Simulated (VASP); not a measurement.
# Al3Ag (Pm-3m) in VASP: notebook, part 2 of 3

VASP 6.6.1. The steps go on from the part before.

### 3 Single point, LDA

INCAR

```
SYSTEM = Al3Ag
PREC = Accurate ; ENCUT = 500
EDIFF = 1E-6 ; ISMEAR = -1
SIGMA = 0.05 ; LREAL = .FALSE.
LASPH = .TRUE. ; NELM = 120
ALGO = Normal ; ISIF = 2
LWAVE = .FALSE. ; LCHARG = .FALSE.
NBANDS = 18 ; GGA_COMPAT = .FALSE.
```

KPOINTS

```
Automatic mesh
0
G
  7 7 7
  0 0 0
```

POSCAR

```
Al3Ag
1.0
    4.0815130000      0.0000000000      0.0000000000
    0.0000000000      4.0815130000      0.0000000000
    0.0000000000      0.0000000000      4.0815130000
Ag Al
1 3
Direct
    0.0000000000      0.0000000000      0.0000000000
    0.5000000000      0.5000000000      0.0000000000
    0.5000000000      0.0000000000      0.5000000000
    0.0000000000      0.5000000000      0.5000000000
```

Potentials or basis: VASP PAW LDA potentials, release 64 (Ag, Al).

Launch:

```
$ cat potpaw_LDA.64/Ag/POTCAR potpaw_LDA.64/Al/POTCAR > POTCAR
$ mpirun -np 1 vasp_std > vasp.out
```

OUTCAR:

```text
SYSTEM = Al3Ag
   PREC = Accurate
   ENCUT = 500
   EDIFF = 1E-6
   ISMEAR = -1
   LREAL = .FALSE.
   LASPH = .TRUE.
   NELM = 120
   ISIF = 2

 ion  position               nearest neighbor table
   1  0.000  0.000  0.000-   2 2.89   3 2.89   4 2.89   3 2.89   4 2.89   2 2.89   4 2.89   4 2.89
                             2 2.89   3 2.89   3 2.89   2 2.89
   2  0.500  0.500  0.000-   1 2.89   3 2.89   4 2.89   3 2.89   4 2.89   1 2.89   3 2.89   3 2.89
                             1 2.89   4 2.89   4 2.89   1 2.89
   3  0.500  0.000  0.500-   1 2.89   2 2.89   4 2.89   1 2.89   2 2.89   2 2.89   4 2.89   2 2.89
                             1 2.89   4 2.89   1 2.89   4 2.89
   4  0.000  0.500  0.500-   1 2.89   2 2.89   3 2.89   1 2.89   2 2.89   1 2.89   3 2.89   1 2.89
                             2 2.89   3 2.89   2 2.89   3 2.89

  LATTYP: Found a simple cubic cell.
 ALAT       =     4.0815130000

  Lattice vectors:

 A1 = (   4.0815130000,   0.0000000000,   0.0000000000)
 A2 = (   0.0000000000,   4.0815130000,   0.0000000000)
 A3 = (   0.0000000000,   0.0000000000,   4.0815130000)

Analysis of symmetry for initial positions (statically):
=====================================================================
 Subroutine PRICEL returns:
 Original cell was already a primitive cell.

 Routine SETGRP: Setting up the symmetry group for a
 simple cubic supercell.

 Subroutine GETGRP returns: Found 48 space group operations
 (whereof 48 operations were pure point group operations)
 out of a pool of 48 trial point group operations.

The static configuration has the point symmetry O_h .

Analysis of symmetry for dynamics (positions and initial velocities):
=====================================================================
 Subroutine PRICEL returns:
 Original cell was already a primitive cell.

 Routine SETGRP: Setting up the symmetry group for a
 simple cubic supercell.

 Subroutine GETGRP returns: Found 48 space group operations
 (whereof 48 operations were pure point group operations)
 out of a pool of 48 trial point group operations.

The dynamic configuration has the point symmetry O_h .

 Subroutine INISYM returns: Found 48 space group operations
 (whereof 48 operations are pure point group operations),
 and found     1 'primitive' translations

----------------------------------------------------------------------------------------

                                     Primitive cell

  volume of cell :      67.9929

  direct lattice vectors                    reciprocal lattice vectors
     4.081513000  0.000000000  0.000000000     0.245007182  0.000000000  0.000000000
     0.000000000  4.081513000  0.000000000     0.000000000  0.245007182  0.000000000
     0.000000000  0.000000000  4.081513000     0.000000000  0.000000000  0.245007182

  length of vectors
     4.081513000  4.081513000  4.081513000     0.245007182  0.245007182  0.245007182

  position of ions in fractional coordinates (direct lattice)
     0.000000000  0.000000000  0.000000000
     0.500000000  0.500000000  0.000000000
     0.500000000  0.000000000  0.500000000
     0.000000000  0.500000000  0.500000000

  ion indices of the primitive-cell ions
   primitive index   ion index
                 1           1
                 2           2
                 3           3
[... 25 lines left out ...]

 Found     20 irreducible k-points:

 Following reciprocal coordinates:
            Coordinates               Weight
  0.000000  0.000000  0.000000      1.000000
  0.142857  0.000000  0.000000      6.000000
  0.285714  0.000000  0.000000      6.000000
  0.428571  0.000000  0.000000      6.000000
  0.142857  0.142857  0.000000     12.000000
  0.285714  0.142857  0.000000     24.000000
[... 12 lines left out ...]
  0.428571  0.428571  0.285714     24.000000
  0.428571  0.428571  0.428571      8.000000
   k-points           NKPTS =     20   k-points in BZ     NKDIM =     20   number of bands    NBANDS=     18
   number of dos      NEDOS =    301   number of ions     NIONS =      4
   total plane-waves  NPLWV =  27000
   dimension x,y,z NGX =    30 NGY =   30 NGZ =   30
   dimension x,y,z NGXF=    60 NGYF=   60 NGZF=   60
   ions per type =               1   3
   NGX,Y,Z   is equivalent  to a cutoff of  12.22, 12.22, 12.22 a.u.
   NGXF,Y,Z  is equivalent  to a cutoff of  24.44, 24.44, 24.44 a.u.
 SYSTEM =  Al3Ag
   PREC   = accura    normal or accurate (medium, high low for compatibility)
   ISTART =      0    job   : 0-new  1-cont  2-samecut
   ICHARG =      2    charge: 1-file 2-atom 10-const
   ISPIN  =      1    spin polarized calculation?
   LNONCOLLINEAR =      F non collinear calculations
   LSORBIT =      F    spin-orbit coupling
   LASPH  =      T    aspherical Exc in radial PAW
   ENCUT  =  500.0 eV  36.75 Ry    6.06 a.u.   7.44  7.44  7.44*2*pi/ulx,y,z
   NELM   =    120;   NELMIN=  2; NELMDL= -5     # of ELM steps
   EDIFF  = 0.1E-05   stopping-criterion for ELM
   LREAL  =      F    real-space projection
   EDIFFG = 0.1E-04   stopping-criterion for IOM
   NSW    =      0    number of steps for IOM
   IBRION =     -1    ionic relax: 0-MD 1-quasi-New 2-CG
   NFREE  =      0    steps in history (QN), initial steepest desc. (CG)
   ISIF   =      2    stress and relaxation
   ISYM   =      2    0-nonsym 1-usesym 2-fastsym
   POTIM  = 0.5000    time-step for ionic-motion
   TEBEG  =    0.0;   TEEND  =   0.0 temperature during run
   PSTRESS=    0.0 pullay stress
   NELECT =      20.0000    total number of electrons
   NUPDOWN=      -1.0000    fix difference up-down
   EMIN   =  10.00;   EMAX   =-10.00  energy-range for DOS
   EFERMI =   0.00;   METHOD = LEGACY
   ISMEAR =    -1;   SIGMA  =   0.05  broadening in eV -4-tet -1-fermi 0-gaus
   EFERMI_NEDOS =   21; number of points for ismear=-14 and -15
   IALGO  =     38    algorithm
   IMIX   =      4    mixing-type and parameters
     AMIX     =   0.40;   BMIX     =  1.00
     AMIX_MAG =   1.60;   BMIX_MAG =  1.00
  volume/ion in A,a.u.               =      17.00       114.71
  Fermi-wavevector in a.u.,A,eV,Ry     =   1.088755  2.057449 16.128186  1.185388
  Thomas-Fermi vector in A             =   2.224944
   LORBIT       =      0    0 simple, 1 ext, 2 COOP (PROOUT), +10 PAW based schemes
   GGA     = CA    functional components
   LHFCALC =     F    Hartree Fock is set to
   AEXX    =    0.0000 exact exchange contribution
   IVDW    =     0    specifies the selected vdW correction
   LEPSILON=     F    determine dielectric tensor
   LRPA    =     F    only Hartree local field effects (RPA)
 non-spin polarized calculation
  energy-cutoff  :      500.00
  volume of cell :       67.99
 maximum number of plane-waves:      1751
 NGX is ok and might be reduce to    30
   NGX = 15   NGY = 15   NGZ = 15

 number of electron      19.9999999 magnetization

 Free energy of the ion-electron system (eV)
  ---------------------------------------------------
  ext. energy  EPLUGINS =         0.00000000
  ---------------------------------------------------
  free energy    TOTEN  =       -16.23166460 eV

  energy without entropy =      -16.22247474  energy(sigma->0) =      -16.22706967

 E-fermi :   7.9611     XC(G=0): -10.8252

 val. band max:        7.9607382275   @ k =   0.2857   0.2857   0.2857
 cond. band min:       8.0880516984   @ k =   0.1429   0.0000   0.0000
 fundamental gap:      0.1273134709
 Fermi energy:         7.9610798283

 k-point     1 :       0.0000    0.0000    0.0000
  band No.  band energies     occupation
      1      -2.5627      2.00000
      2       1.8483      2.00000
      3       1.8483      2.00000
      4       2.5376      2.00000
      5       2.5376      2.00000
      6       2.5376      2.00000
[... 397 lines left out ...]
      5       2.7178      2.00000
      6       3.2847      2.00000
[... 10 lines left out ...]
     17      18.4925      0.00000
     18      18.4926      0.00000

------------------------ aborting loop because EDIFF is reached ----------------------------------------

  FORCE on cell =-STRESS in cart. coord.  units (eV):
  Direction    XX          YY          ZZ          XY          YZ          ZX
  --------------------------------------------------------------------------------------
  -------------------------------------------------------------------------------------
  Total       -2.2568110     -2.2568110     -2.2568110     -0.0000000     -0.0000000     -0.0000000
  in kB      -53.1792518    -53.1792518    -53.1792518     -0.0000000     -0.0000000     -0.0000000
  external PRESSURE =     -53.1792518 kB  Pullay stress =       0.0000000 kB

 VOLUME and BASIS-vectors are now :
 -----------------------------------------------------------------------------
  energy-cutoff  :      500.00
  volume of cell :       67.99
      direct lattice vectors                 reciprocal lattice vectors
     4.081513000  0.000000000  0.000000000     0.245007182  0.000000000  0.000000000
     0.000000000  4.081513000  0.000000000     0.000000000  0.245007182  0.000000000
     0.000000000  0.000000000  4.081513000     0.000000000  0.000000000  0.245007182

 POSITION                                       TOTAL-FORCE (eV/Angst)
 -----------------------------------------------------------------------------------
      0.00000      0.00000      0.00000         0.000000      0.000000      0.000000
      2.04076      2.04076      0.00000         0.000000      0.000000      0.000000
      2.04076      0.00000      2.04076         0.000000      0.000000      0.000000
      0.00000      2.04076      2.04076         0.000000      0.000000      0.000000
 -----------------------------------------------------------------------------------
    total drift:                               -0.000000     -0.000000      0.000000

  FREE ENERGIE OF THE ION-ELECTRON SYSTEM (eV)
  ---------------------------------------------------
  free  energy   TOTEN  =       -16.2316646045 eV

  energy  without entropy=      -16.2224747439  energy(sigma->0) =      -16.22706967
```

OSZICAR:

```text
N       E                     dE             d eps       ncg     rms          rms(c)
DAV:   1     0.616244185932E+02    0.61624E+02   -0.81134E+03   720   0.911E+02
DAV:   2    -0.152756761010E+02   -0.76900E+02   -0.71652E+02   808   0.175E+02
DAV:   3    -0.173088865120E+02   -0.20332E+01   -0.20204E+01   916   0.274E+01
DAV:   4    -0.173196676227E+02   -0.10781E-01   -0.10777E-01   828   0.224E+00
DAV:   5    -0.173197735553E+02   -0.10593E-03   -0.10593E-03   906   0.227E-01    0.770E+00
DAV:   6    -0.163930867826E+02    0.92669E+00   -0.58573E+00   758   0.288E+01    0.705E+00
DAV:   7    -0.162648940321E+02    0.12819E+00   -0.49852E-01   766   0.883E+00    0.290E+00
DAV:   8    -0.162368626734E+02    0.28031E-01   -0.63290E-02   772   0.221E+00    0.511E-01
DAV:   9    -0.162317046448E+02    0.51580E-02   -0.12025E-02   838   0.139E+00    0.126E-01
DAV:  10    -0.162316671003E+02    0.37544E-04   -0.58967E-04   796   0.154E-01    0.647E-02
DAV:  11    -0.162316654676E+02    0.16328E-05   -0.10016E-05   860   0.238E-02    0.273E-02
DAV:  12    -0.162316646045E+02    0.86310E-06   -0.10073E-06   480   0.819E-03
   1 F= -.16231665E+02 E0= -.16227070E+02  d E =-.918986E-02
```

stdout:

```text
POSCAR found type information on POSCAR AgAl
 POSCAR found :  2 types and       4 ions
 scaLAPACK will be used
 LDA part: xc-table for (Slater(with rela. corr.)+CA(PZ))
 , standard interpolation
 POSCAR, INCAR and KPOINTS ok, starting setup
 FFT: planning ... GRIDC
 FFT: planning ... GRID_SOFT
 FFT: planning ... GRID
 WAVECAR not read
 entering main loop
```

It took 16 s on 1 thread of AMD EPYC 7R43 (Zen 3), shared host; peak memory 0.12 GiB.

Results:

| Item | Value |
| --- | --- |
| Free energy | -16.2317 eV |
| Pressure | -5.3 GPa |
| Band gap on the k mesh | zero (bands 10 and 11 overlap by 3.89 eV) |

Levels at points of the mesh, in eV from the Fermi level:
| k point | band 8 | band 9 | band 10 | band 11 | band 12 | band 13 |
| --- | --- | --- | --- | --- | --- | --- |
| (0.00, 0.00, 0.00) | -2.25 | -2.25 | -0.14 | 0.33 | 0.33 | 5.28 |

Caveat: the cell stands under tension.

[end of part 2 of 3]
